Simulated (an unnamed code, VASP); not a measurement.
# Si7Ge3 (amorphous Si0.7Ge0.3): VASP beside the unnamed code

One calculation is typed for both programs; each brings its own data sets. How far apart do they land? Of the first pair: The structure shown is the start of the unnamed-code relaxation below; VASP solves that cell, so the two are compared at the walk's first step.

Method: plane waves, with VASP 6.6.1 beside it; PBE, in the unnamed code.

## (1) The starting structure

The cell holds 120 atoms: 84 Si and 36 Ge. Cell: a = 13.601 Å, b = 13.428 Å, c = 13.664 Å, α = 89.7°, β = 90.0°, γ = 88.7°. As first built, before any earlier steps moved the atoms or strained the cell (in the runner's words): 120 atoms (84 Si, 36 Ge) placed at random at 3.16 g/cm^3, melted at 3500 K for 10 ps at fixed volume with the Tersoff potential (Tersoff, Phys. Rev. B 39, 5566 (1989)). Quenched from 3500 K to 700 K at 30 K/ps and fixed volume, held 5 ps, then minimised at fixed cell.

## (2) the unnamed code: relaxation, PBE

The unnamed code runs on its default PAW (the set named soft_2) files.

The two programs are compared at the cell with which this relaxation starts, whose forces are those of its first step.

input.yaml

```yaml
crystal:
  lattice:
    - [13.59971, 0.15823, 0.0008]
    - [0.15823, 13.42652, 0.03618]
    - [0.0008, 0.03618, 13.66386]
  atoms:
    - { symbol: Si, position: [0.82861, 0.3082, 0.24821] }
    - { symbol: Si, position: [0.28517, 0.06436, 0.02591] }
    - { symbol: Si, position: [0.19661, 0.9321, 0.10319] }
    - { symbol: Si, position: [0.25888, 0.72451, 0.8539] }
    - { symbol: Si, position: [0.79138, 0.50276, 0.41954] }
    - { symbol: Si, position: [0.27744, 0.04316, 0.40944] }
    - { symbol: Si, position: [0.86355, 0.03176, 0.0968] }
    - { symbol: Si, position: [0.58924, 0.66264, 0.28476] }
    - { symbol: Si, position: [0.4008, 0.27277, 0.14257] }
    - { symbol: Si, position: [0.81401, 0.76339, 0.08284] }
    - { symbol: Si, position: [0.38242, 0.75422, 0.45464] }
    - { symbol: Si, position: [0.76575, 0.10817, 0.48609] }
    - { symbol: Si, position: [0.56325, 0.35461, 0.8675] }
    - { symbol: Si, position: [0.6636, 0.11794, 0.34906] }
    - { symbol: Si, position: [0.90047, 0.73519, 0.52041] }
    - { symbol: Si, position: [0.63652, 0.47671, 0.48374] }
    - { symbol: Si, position: [0.19185, 0.00447, 0.69084] }
    - { symbol: Si, position: [0.43098, 0.45897, 0.90545] }
    - { symbol: Si, position: [0.54378, 0.7689, 0.4147] }
    - { symbol: Si, position: [0.70298, 0.34076, 0.76269] }
    - { symbol: Si, position: [0.30444, 0.35049, 0.26429] }
    - { symbol: Si, position: [0.12898, 0.51469, 0.50036] }
    - { symbol: Si, position: [0.12253, 0.62283, 0.8516] }
    - { symbol: Si, position: [0.08544, 0.59734, 0.17249] }
    - { symbol: Si, position: [0.21528, 0.25106, 0.66303] }
    - { symbol: Si, position: [0.19057, 0.19764, 0.96028] }
    - { symbol: Si, position: [0.75685, 0.62548, 0.30133] }
    - { symbol: Si, position: [0.05931, 0.77843, 0.57412] }
    - { symbol: Si, position: [0.65812, 0.3653, 0.00984] }
    - { symbol: Si, position: [0.90305, 0.14823, 0.22693] }
[... 84 atom lines left out ...]
    - { symbol: Ge, position: [0.67678, 0.9852, 0.79594] }
    - { symbol: Ge, position: [0.88524, 0.43561, 0.12927] }
    - { symbol: Ge, position: [0.4191, 0.73927, 0.03448] }
    - { symbol: Ge, position: [0.75347, 0.1436, 0.99488] }
    - { symbol: Ge, position: [0.14478, 0.15617, 0.79532] }
    - { symbol: Ge, position: [0.95097, 0.98103, 0.75651] }
kpoints:
  mp_grid: { grid: [1, 1, 1] }
hamiltonian:
  xc: pbe
scf:
  occupations: { method: gaussian, width: 0.05 }
output:
  forces: true
  eigenvalues: true
  stress: true
relax:
  f_tol: 0.05
  max_steps: 70
```

On the command line:

```sh
> dft run input.yaml --threads 8 --pin off --max-ram 15872MiB --backend cpu --events-out ev --progress --plain --runs-dir out
```

Numbers of over 12 decimals in the logs are rounded to 6 here.

The log of the run:

```text
Warning: output.stress: scf.convergence.dr2_threshold = 1e-7 eV (the SCF's general default) is looser than the 1.08e-8 eV advised for a printed stress (1e-10 eV for each atom of the cell: 120, of which 108 are counted). What an SCF threshold leaves in a stress goes as its square root, and in the free energy as the threshold itself, and one threshold admits the most on a small cell: [figures from the program's tests c [...]
Engine: dft, x86_64-unknown-linux-gnu
Pseudopotentials: kind: paw
Pseudopotential: Si, paw, valence charge 4, recommended cutoff 420 eV (normal), Si.paw
Pseudopotential: Ge, paw, valence charge 14, recommended cutoff 420 eV (normal), Ge.paw
Functional definition: PBE
  parameter kappa = 0.804
  parameter beta = 0.066725
  exchange = pbe_x(kappa = kappa, mu = beta*pi^2/3)
  correlation = pbe_c(beta = beta)
Crystal: 120 atoms, lattice volume = 2494.617 Å³
Basis set: ecut = 420 eV, 48721 PW (Γ), exchange–correlation on 192×180×192 points (8 copies of the dense FFT grid, shifted against one another)
Bands: 540, of which v1, the nominal top of the filled ones, is band 420 counted from 1 (419 counted from 0)
Symmetry: 1 space group operations
Space group: P1 (ITA 1), of the structure as read, at distance tolerance 1.4e-4 Å
k-points: 1
Non-local potential: Si, projectors of the file, l = 0: 2, l = 1: 2, l = 2: 2
Non-local potential: Ge, projectors of the file, l = 0: 2, l = 1: 2, l = 2: 3, l = 3: 1
PAW form: soft (Blöchl's): semilocal exchange-correlation on the pseudo side does not see the compensation charge
PAW one-centre angular grid: Si, 110 points (default); XC on 64 Gauss nodes
PAW one-centre angular grid: Ge, 590 points (default); XC on 64 Gauss nodes
Initial density: superposition of atomic densities (neutral atoms: chi_scale 0, normalization atom), corrected by the library's trained network
Initial wavefunctions: pseudopotential atomic-orbital guess
Functional: x = pbe(κ = 0.804, μ = 0.219515), c = pbe(β = 0.066725)
SCF iter   1: F=—  HF=-207998.327792 eV  |F-HF|=—  |Δ(HF+E_count)|=         —  Δρ=3.22e-3  dr2=7.87e-1  ethr=1.77e-3  ⟨swp⟩=6.0  Hψ=2184  notcnv=0  defer=30
preconditioner: auto → Resta (q_TF=auto, 2.276 Å⁻¹)  ε∞=5.4  [insulator: Δε(μ)=0.295 eV  Ē_g=7.730 eV  σ=0.050 eV  W_gap=1.00  n_scr=476 (ndim 8)  ℏωp=16.3 eV  f_vac=0.014  D(μ)=0.01/eV (n_scr^D=0)  ε∞_Penn≈5.4]
SCF iter   2: F=—  HF=-207998.214358 eV  |F-HF|=—  |Δ(HF+E_count)|=   1.13e-1  Δρ=1.76e-3  dr2=1.26e-1  ethr=9.37e-5  ⟨swp⟩=2.0  Hψ=623  notcnv=0  defer=69
SCF iter   3: F=—  HF=-207998.201545 eV  |F-HF|=—  |Δ(HF+E_count)|=   1.28e-2  Δρ=8.29e-4  dr2=3.33e-2  ethr=1.50e-5  ⟨swp⟩=2.0  Hψ=700  notcnv=0  defer=69
SCF iter   4: F=—  HF=-207998.201514 eV  |F-HF|=—  |Δ(HF+E_count)|=   3.19e-5  Δρ=2.38e-4  dr2=5.60e-3  ethr=3.97e-6  ⟨swp⟩=2.0  Hψ=558  notcnv=0  defer=69
SCF iter   5: F=—  HF=-207998.202068 eV  |F-HF|=—  |Δ(HF+E_count)|=   5.55e-4  Δρ=1.02e-4  dr2=1.42e-3  ethr=6.67e-7  ⟨swp⟩=2.0  Hψ=960  notcnv=0  defer=114
SCF iter   6: F=—  HF=-207998.202263 eV  |F-HF|=—  |Δ(HF+E_count)|=   1.95e-4  Δρ=4.78e-5  dr2=2.03e-4  ethr=1.69e-7  ⟨swp⟩=2.0  Hψ=847  notcnv=0  defer=114
SCF iter   7: F=—  HF=-207998.202367 eV  |F-HF|=—  |Δ(HF+E_count)|=   1.03e-4  Δρ=2.08e-5  dr2=5.32e-5  ethr=2.42e-8  ⟨swp⟩=2.0  Hψ=847  notcnv=0  defer=114
SCF iter   8: F=-207998.202388 eV  HF=-207998.202394 eV  |F-HF|=5.87e-6  |Δ(HF+E_count)|=   2.74e-5  Δρ=9.86e-6  dr2=1.58e-5  ethr=6.34e-9  ⟨swp⟩=12.0  Hψ=2355  notcnv=0
SCF 1 converged in 8 iterations: F = -207998.202388 eV  dr2 = 1.58e-5
  greatest PAW one-centre occupation: 0.998 electrons in one spin orbital (limit 2), on the Ge atom at site 90 (counted from 0), in its partial waves of l = 2
relax step   1: F+E_penalty+E_count = -207998.20238811 eV  Δ(F+E_penalty+E_count) = +0.000e0 eV  max|allowed force component| = 2.490e-1 eV/Å  Δτ_max = 0.0000 Å  (8 SCF iters, dr2 threshold 6.25e-5 eV, accepted)
Initial density: handed on by an earlier stage of this run
Initial wavefunctions: those handed on with the density
[...]
- { symbol: Si, position: [0.900831, 0.733277, 0.521995] }
    - { symbol: Si, position: [0.636022, 0.478427, 0.482713] }
    - { symbol: Si, position: [0.190826, 0.00322797, 0.690731] }
    - { symbol: Si, position: [0.429651, 0.459916, 0.902871] }
    - { symbol: Si, position: [0.545981, 0.771515, 0.416556] }
    - { symbol: Si, position: [0.704470, 0.341519, 0.762064] }
    - { symbol: Si, position: [0.303630, 0.350006, 0.263566] }
    - { symbol: Si, position: [0.130036, 0.515516, 0.499729] }
    - { symbol: Si, position: [0.123243, 0.620813, 0.852552] }
    - { symbol: Si, position: [0.084857, 0.595551, 0.174217] }
    - { symbol: Si, position: [0.214122, 0.253329, 0.663913] }
    - { symbol: Si, position: [0.192748, 0.198796, 0.959010] }
    - { symbol: Si, position: [0.756346, 0.625528, 0.300602] }
    - { symbol: Si, position: [0.061108, 0.778476, 0.574237] }
    - { symbol: Si, position: [0.658225, 0.366484, 0.00879731] }
    - { symbol: Si, position: [0.901572, 0.147907, 0.224567] }
    - { symbol: Si, position: [0.663867, 0.800757, 0.010675] }
    - { symbol: Si, position: [0.038941, 0.078683, 0.470139] }
    - { symbol: Si, position: [0.578599, 0.634470, 0.537148] }
    - { symbol: Si, position: [0.702896, 0.163462, 0.817263] }
    - { symbol: Si, position: [0.605586, 0.959057, 0.958398] }
    - { symbol: Si, position: [0.058618, 0.156908, 0.051435] }
    - { symbol: Si, position: [0.854019, 0.571240, 0.558536] }
    - { symbol: Si, position: [0.891315, 0.072126, 0.382933] }
[...]
- { symbol: Si, position: [0.379435, 0.346645, 0.415639] }
    - { symbol: Si, position: [0.621126, 0.695712, 0.877514] }
    - { symbol: Si, position: [0.536296, 0.935297, 0.695035] }
    - { symbol: Si, position: [0.867904, 0.743174, 0.357168] }
    - { symbol: Si, position: [0.075145, 0.168966, 0.221824] }
    - { symbol: Si, position: [0.143712, 0.449114, 0.835763] }
    - { symbol: Si, position: [0.030821, 0.986259, 0.052675] }
    - { symbol: Si, position: [0.624820, 0.521779, 0.091055] }
    - { symbol: Ge, position: [0.056994, 0.375032, 0.417856] }
    - { symbol: Ge, position: [0.658052, 0.278232, 0.279005] }
    - { symbol: Ge, position: [0.019099, 0.680441, 0.720651] }
    - { symbol: Ge, position: [0.010462, 0.903543, 0.238121] }
    - { symbol: Ge, position: [0.525202, 0.891601, 0.275578] }
    - { symbol: Ge, position: [0.579904, 0.257802, 0.119409] }
    - { symbol: Ge, position: [0.237016, 0.804119, 0.659242] }
    - { symbol: Ge, position: [0.834322, 0.450698, 0.819471] }
    - { symbol: Ge, position: [0.174079, 0.377960, 0.996913] }
    - { symbol: Ge, position: [0.400633, 0.615463, 0.564052] }
    - { symbol: Ge, position: [0.250813, 0.908300, 0.272885] }
    - { symbol: Ge, position: [0.547179, 0.934845, 0.517617] }
    - { symbol: Ge, position: [0.457416, 0.870167, 0.917492] }
    - { symbol: Ge, position: [0.511385, 0.596453, 0.970884] }
    - { symbol: Ge, position: [0.047920, 0.958179, 0.601188] }
    - { symbol: Ge, position: [0.236992, 0.760322, 0.058983] }
    - { symbol: Ge, position: [0.343640, 0.911460, 0.537693] }
    - { symbol: Ge, position: [0.526692, 0.195049, 0.800247] }
    - { symbol: Ge, position: [0.506633, 0.084095, 0.409822] }
    - { symbol: Ge, position: [0.311839, 0.495015, 0.779978] }
    - { symbol: Ge, position: [0.542829, 0.395907, 0.361369] }
    - { symbol: Ge, position: [0.078582, 0.672825, 0.013812] }
    - { symbol: Ge, position: [0.119715, 0.685933, 0.429971] }
    - { symbol: Ge, position: [0.082664, 0.239690, 0.542532] }
[...]
- { symbol: Ge, position: [0.553756, 0.767924, 0.147542] }
    - { symbol: Ge, position: [0.958254, 0.160174, 0.792306] }
    - { symbol: Ge, position: [0.676331, 0.986278, 0.794780] }
    - { symbol: Ge, position: [0.885632, 0.436921, 0.128894] }
    - { symbol: Ge, position: [0.418187, 0.740009, 0.035148] }
    - { symbol: Ge, position: [0.752153, 0.144926, 0.994610] }
    - { symbol: Ge, position: [0.143904, 0.155268, 0.795255] }
    - { symbol: Ge, position: [0.949225, 0.980643, 0.755798] }
```

Elapsed: 2.2 min, on 8 threads of Intel Xeon Platinum 8259CL at 2.50GHz (Skylake/Cascade Lake), shared host; peak memory 3.7 GiB.

## (3) VASP: single point, PBE, start cell, pair 1

The same cell, functional, mesh and smearing now go to VASP, with its own data sets.

Lines of VASP's logs that name or quote its potential files are left out.

INCAR

```
SYSTEM = Si7Ge3
PREC = Accurate
ENCUT = 410
EDIFF = 1E-06
NELM = 120
ISMEAR = 0
SIGMA = 0.05
LREAL = Auto
ALGO = Normal
GGA = PE
NBANDS = 512
LORBIT = 11
LWAVE = .FALSE.
LCHARG = .FALSE.
ISIF = 2
LASPH = .TRUE.
GGA_COMPAT = .FALSE.
EFERMI = MIDGAP
NCORE = 4
```

POSCAR

```
Si7Ge3
1.0
   13.5997100000      0.1582300000      0.0008000000
    0.1582300000     13.4265200000      0.0361800000
    0.0008000000      0.0361800000     13.6638600000
Si Ge
84 36
Direct
    0.8286085122      0.3081966951      0.2482085265
    0.2851675127      0.0643607195      0.0259109282
    0.1966094343      0.9320998259      0.1031933393
    0.2588788817      0.7245096619      0.8539007380
    0.7913781132      0.5027588068      0.4195430196
    0.2774429208      0.0431598586      0.4094389522
    0.8635475899      0.0317624109      0.0967998792
    0.5892421616      0.6626409157      0.2847624506
    0.4007972141      0.2727679098      0.1425666407
    0.8140131054      0.7633922651      0.0828411047
    0.3824196372      0.7542193321      0.4546377384
    0.7657512820      0.1081701302      0.4860905925
    0.5632470035      0.3546109655      0.8675015389
    0.6635993389      0.1179434209      0.3490596308
    0.9004717019      0.7351934832      0.5204078732
    0.6365196674      0.4767118965      0.4837391007
    0.1918525955      0.0044723768      0.6908431957
    0.4309836824      0.4589682398      0.9054505639
    0.5437766801      0.7689002254      0.4147031782
    0.7029835166      0.3407564091      0.7626914390
    0.3044425563      0.3504903850      0.2642866440
    0.1289777791      0.5146894915      0.5003619294
    0.1225297289      0.6228271486      0.8516018233
    0.0854389096      0.5973431839      0.1724929685
    0.2152799229      0.2510589374      0.6630296610
    0.1905672520      0.1976389790      0.9602774741
    0.7568535641      0.6254815732      0.3013324634
    0.0593078291      0.7784328387      0.5741195280
    0.6581236433      0.3653000981      0.0098403338
    0.9030533874      0.1482289977      0.2269281617
[... 84 atom lines left out ...]
    0.6767772950      0.9852006638      0.7959400944
    0.8852372376      0.4356119018      0.1292703066
    0.4190969913      0.7392711461      0.0344791217
    0.7534706146      0.1436026301      0.9948800471
    0.1447790429      0.1561698008      0.7953194744
    0.9509663040      0.9810329164      0.7565099069
```

KPOINTS

```
Automatic mesh
0
Gamma
1 1 1
0 0 0
```

The projector-augmented-wave data sets are Si and Ge_d (PBE family, release 64).

On the command line:

```sh
> mpirun -np 16 vasp_gam
```

The log of the run:

```text
[banner, memory and clock lines left out]
running   16 mpi-ranks, on    1 nodes
[...]
LDA part: xc-table for (Slater+PW92), standard interpolation
 POSCAR, INCAR and KPOINTS ok, starting setup
[...]
entering main loop
       N       E                     dE             d eps       ncg     rms          rms(c)
DAV:   1     0.153571145497E+05    0.15357E+05   -0.26646E+05  1208   0.301E+03
DAV:   2     0.288984576748E+04   -0.12467E+05   -0.12076E+05  1024   0.801E+02
DAV:   3    -0.128964505408E+03   -0.30188E+04   -0.28282E+04  1176   0.246E+02
DAV:   4    -0.575072952231E+03   -0.44611E+03   -0.42460E+03  1280   0.974E+01
[...]
DAV:  17    -0.589103216231E+03   -0.30358E-05   -0.69209E-06  1056   0.240E-02    0.251E-03
DAV:  18    -0.589103217304E+03   -0.10725E-05   -0.36644E-06   904   0.604E-03    0.156E-03
DAV:  19    -0.589103217366E+03   -0.62122E-07   -0.10677E-06   776   0.585E-03
   1 F= -.58910322E+03 E0= -.58910317E+03  d E =-.903253E-04
```

OUTCAR, selected parts (step 3):

```text
  FREE ENERGIE OF THE ION-ELECTRON SYSTEM (eV)
  ---------------------------------------------------
  free  energy   TOTEN  =      -589.1032173657 eV

  energy  without entropy=     -589.1031270404  energy(sigma->0) =     -589.10317220
```

The run ends at a pressure of 2.21 GPa, with forces up to 0.25 eV/Å.

## (4) Side by side

Known differences besides the potentials themselves: the cutoff is 420 eV in the unnamed code and 410 eV in VASP (PREC = Accurate, projectors in real space). Total energies have different zeros and are not compared.

Forces on 10 of the 120 atoms, those with the largest forces and the largest differences (eV/Å; atoms numbered as in POSCAR):

```
 atom        unnamed x, y, z           VASP x, y, z
  Si4   0.090, -0.015, 0.122   0.085, -0.016, 0.114
 Si12   -0.053, 0.054, 0.249   -0.052, 0.053, 0.241
 Si19    0.166, 0.089, 0.042    0.160, 0.085, 0.038
 Si25   -0.061, 0.165, 0.018   -0.062, 0.163, 0.018
 Si26   0.145, 0.102, -0.083   0.142, 0.099, -0.083
 Si37  -0.039, -0.158, 0.076  -0.036, -0.155, 0.074
 Si50   0.060, -0.076, 0.141   0.059, -0.074, 0.136
 Si76  -0.032, -0.168, 0.076  -0.031, -0.163, 0.073
 Ge96  -0.056, -0.028, 0.010  -0.047, -0.027, 0.014
Ge120  -0.007, 0.059, -0.051  -0.015, 0.055, -0.046
```

The forces differ by 3.1 meV/Å r.m.s., which is 5.4 % of the r.m.s. force of 0.057 eV/Å (both taken over all components).

## (5) the unnamed code: relaxation, PBE

This run makes the geometry at which the two programs are then compared.

The structure compared here is the end of the unnamed-code relaxation.

This is the run of step 2 again, met here at its other cell.

## (6) VASP: single point, PBE, relaxed atoms in a fixed cell, pair 2

The same cell, functional, mesh and smearing now go to VASP, with its own data sets.

INCAR, as its differences from that of step 3:

```diff
@@ -2,3 +2,3 @@
 PREC = Accurate
-ENCUT = 410
+ENCUT = 500
 EDIFF = 1E-06
```

POSCAR

```
Si7Ge3
1.0
   13.5997100000      0.1582300000      0.0008000000
    0.1582300000     13.4265200000      0.0361800000
    0.0008000000      0.0361800000     13.6638600000
Si Ge
84 36
Direct
    0.8287200000      0.3090000000      0.2462600000
    0.2849100000      0.0646000000      0.0263700000
    0.1958400000      0.9325100000      0.1038000000
    0.2609600000      0.7223700000      0.8585500000
    0.7920700000      0.5017600000      0.4178600000
    0.2763900000      0.0462300000      0.4121700000
    0.8614400000      0.0308700000      0.0942300000
    0.5882200000      0.6631700000      0.2862900000
    0.4004500000      0.2725700000      0.1417500000
    0.8155400000      0.7629100000      0.0835400000
    0.3836000000      0.7553100000      0.4560300000
    0.7652500000      0.1084700000      0.4907300000
    0.5630200000      0.3561000000      0.8659600000
    0.6665700000      0.1182000000      0.3497900000
    0.9008300000      0.7332800000      0.5219900000
    0.6360200000      0.4784300000      0.4827100000
    0.1908300000      0.0032300000      0.6907300000
    0.4296500000      0.4599200000      0.9028700000
    0.5459800000      0.7715100000      0.4165600000
    0.7044700000      0.3415200000      0.7620600000
    0.3036300000      0.3500100000      0.2635700000
    0.1300400000      0.5155200000      0.4997300000
    0.1232400000      0.6208100000      0.8525500000
    0.0848600000      0.5955500000      0.1742200000
    0.2141200000      0.2533300000      0.6639100000
    0.1927500000      0.1988000000      0.9590100000
    0.7563500000      0.6255300000      0.3006000000
    0.0611100000      0.7784800000      0.5742400000
    0.6582200000      0.3664800000      0.0088000000
    0.9015700000      0.1479100000      0.2245700000
[... 84 atom lines left out ...]
    0.6763300000      0.9862800000      0.7947800000
    0.8856300000      0.4369200000      0.1288900000
    0.4181900000      0.7400100000      0.0351500000
    0.7521500000      0.1449300000      0.9946100000
    0.1439000000      0.1552700000      0.7952500000
    0.9492200000      0.9806400000      0.7558000000
```

KPOINTS is that of step 3.

On the command line:

```sh
> mpirun -np 16 vasp_gam
```

The log of the run:

```text
[... set-up lines as in an earlier step ...]
 entering main loop
       N       E                     dE             d eps       ncg     rms          rms(c)
DAV:   1     0.170144557786E+05    0.17014E+05   -0.29353E+05  1216   0.332E+03
DAV:   2     0.334751677436E+04   -0.13667E+05   -0.13187E+05  1024   0.922E+02
DAV:   3    -0.287337102290E+02   -0.33763E+04   -0.31755E+04  1160   0.271E+02
DAV:   4    -0.564803703368E+03   -0.53607E+03   -0.50667E+03  1288   0.108E+02
[...]
DAV:  17    -0.589199421401E+03   -0.28746E-05   -0.69571E-06  1096   0.220E-02    0.278E-03
DAV:  18    -0.589199422467E+03   -0.10657E-05   -0.38142E-06   928   0.508E-03    0.156E-03
DAV:  19    -0.589199422583E+03   -0.11601E-06   -0.75137E-07   688   0.536E-03
   1 F= -.58919942E+03 E0= -.58919939E+03  d E =-.557146E-04
```

From OUTCAR (step 6):

```text
  FREE ENERGIE OF THE ION-ELECTRON SYSTEM (eV)
  ---------------------------------------------------
  free  energy   TOTEN  =      -589.1994225825 eV

  energy  without entropy=     -589.1993668680  energy(sigma->0) =     -589.19939473
```

The run ends at a pressure of 1.85 GPa, with forces up to 0.039 eV/Å.

## (7) Differences

What differs besides the data sets and the points named for the pairs above, as far as they apply: the cutoff is 420 eV in the unnamed code and 500 eV in VASP (PREC = Accurate, projectors in real space). Total energies have different zeros and are not compared.

Compared:

```
              quantity  unnamed  VASP  difference
        pressure (GPa)    1.95   1.85       +0.10
gap on the k mesh (eV)   0.264  0.263      +0.001
```

The largest component of a force difference here is 10 meV/Å. A gap on the mesh is an upper bound, since the band edges may lie between its points.

(Part 1 of 2 ends here.)

[Lines on the potential files, build, host, timing and source positions are cut from VASP's logs without a mark.]

[Logs are printed without paths, hosts, clocks, repeated set-up lines and the standing remarks that a program may print on its own settings, such as how far it seeks lower states.]

[Hosts, paths, dates, database ids (printed as entryN), source tags and the programs' standing remarks are cut or masked in the printed files.]

[VASP runs that did not converge can be left out without a line of their own.]
